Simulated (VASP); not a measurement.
## CuSnF6: equation of state with PBE

The system is CuSnF6.

```xyz
8
Lattice="5.1050 0.0000 0.0000 2.4568 4.5482 0.0000 0.0160 2.8471 4.6294" Properties=species:S:1:pos:R:3 pbc="T T T"
Sn    2.5605    1.4235    2.3147
Cu    0.0000    0.0000    0.0000
F     6.6148    6.1650    3.4721
F     0.9630    1.2303    1.1574
F     3.1523    2.8910    1.2175
F     4.4255    4.5043    3.4119
F     6.0027    4.7063    1.1666
F     1.5751    2.6890    3.4628
```

```yaml
Program: VASP 6.6.1
Task: equation of state
Functional: PBE
Potentials_or_basis: VASP PAW PBE potentials, release 64 (Sn_d, Cu, F)
Cutoff: 520 eV
k_mesh: 6 × 7 × 6
Occupations: fermi-dirac, width 0.05 eV
Spin: no spin polarisation
Further_INCAR_settings: ALGO = Normal; EDIFF = 1e-07; NBANDS = 44
```

The equilibrium volume is 14.40 Å³/atom (rough: see the caveat). The bulk modulus at fixed shape and positions is 101 GPa (rough).

Energy against volume, from the lowest point:
| volume (Å³/atom) | energy (meV/atom) |
| --- | --- |
| 12.630 | 75.27 |
| 12.899 | 48.52 |
| 13.167 | 27.43 |
| 13.436 | 11.42 |
| 13.705 | 0.00 |

All runs of the series together: 49 min on 1 thread of Intel(R) Xeon(R) 6975P-C (Granite Rapids), on a shared host.

Caveat: the minimum lies near or beyond the end of the volumes run; the cell was scaled at fixed shape and fractional positions, which overstates the stiffness of a crystal with free parameters, most of all of layers and chains; the run has no spin polarisation.
